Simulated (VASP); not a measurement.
Set up this calculation in VASP 6.6.1, as the native input.

```yaml
Task: single point
Functional: LDA
Potentials_or_basis: VASP PAW PBE potentials, release 64 (Yb, Zn)
Cutoff: 600 eV
k_mesh: 6 × 6 × 6
Occupations: gaussian, width 0.15 eV
Spin: no spin polarisation
Dipole_correction: no
Further_INCAR_settings: ALGO = Normal; EDIFF = 1e-06; NBANDS = 25
```

The structure of YbZn lies in POSCAR:

```
YbZn
1.0
    3.6885023789      0.0000000000      0.0000000000
    0.0000000000      3.6885023789      0.0000000000
    0.0000000000      0.0000000000      3.6885023789
Yb Zn
1 1
Direct
    0.0000000000      0.0000000000      0.0000000000
    0.5000000000      0.5000000000      0.5000000000
```

One way to write it, as run:

INCAR

```
SYSTEM = YbZn
ALGO     = Normal         ! electronic algorithm
EDIFF    = 1E-6           ! SCF threshold, eV
ENCUT    = 600            ! plane-wave cutoff, eV
GGA      = CA             ! functional
GGA_COMPAT= .FALSE.      
ISIF     = 2              ! what is computed and relaxed
ISMEAR   = 0              ! smearing method
LASPH    = .TRUE.         ! aspherical terms in the spheres
LCHARG   = .FALSE.        ! write CHGCAR
LMAXMIX  = 6              ! l up to which the mixer works
LREAL    = .FALSE.        ! projectors in reciprocal space
LWAVE    = .FALSE.        ! write WAVECAR
NBANDS   = 25             ! bands
NELM     = 200            ! most SCF steps
PREC     = Accurate       ! precision mode
SIGMA    = 0.15           ! smearing width, eV
```

KPOINTS

```
k-points
0
G
  6 6 6
  0 0 0
```

Potentials or basis: VASP PAW PBE potentials, release 64 (Yb, Zn).

Launch:

```console
$ cat potpaw_PBE.64/Yb/POTCAR potpaw_PBE.64/Zn/POTCAR > POTCAR
$ mpirun -np 1 vasp_std > vasp.out
```

Results of the run:

```
Pressure               : -6.4 GPa
Band gap on the k mesh : zero (bands 18 and 19 overlap by 1.38 eV)
```

Caveat: the cell stands under tension; the PAW data sets were made with another functional, which shifts forces and pressure a little; spin-orbit coupling is left out, which moves the levels of the heavy elements.

Run time: 80 s on 1 thread of Intel Xeon 8259CL, on a shared host, peak memory 0.18 GiB.
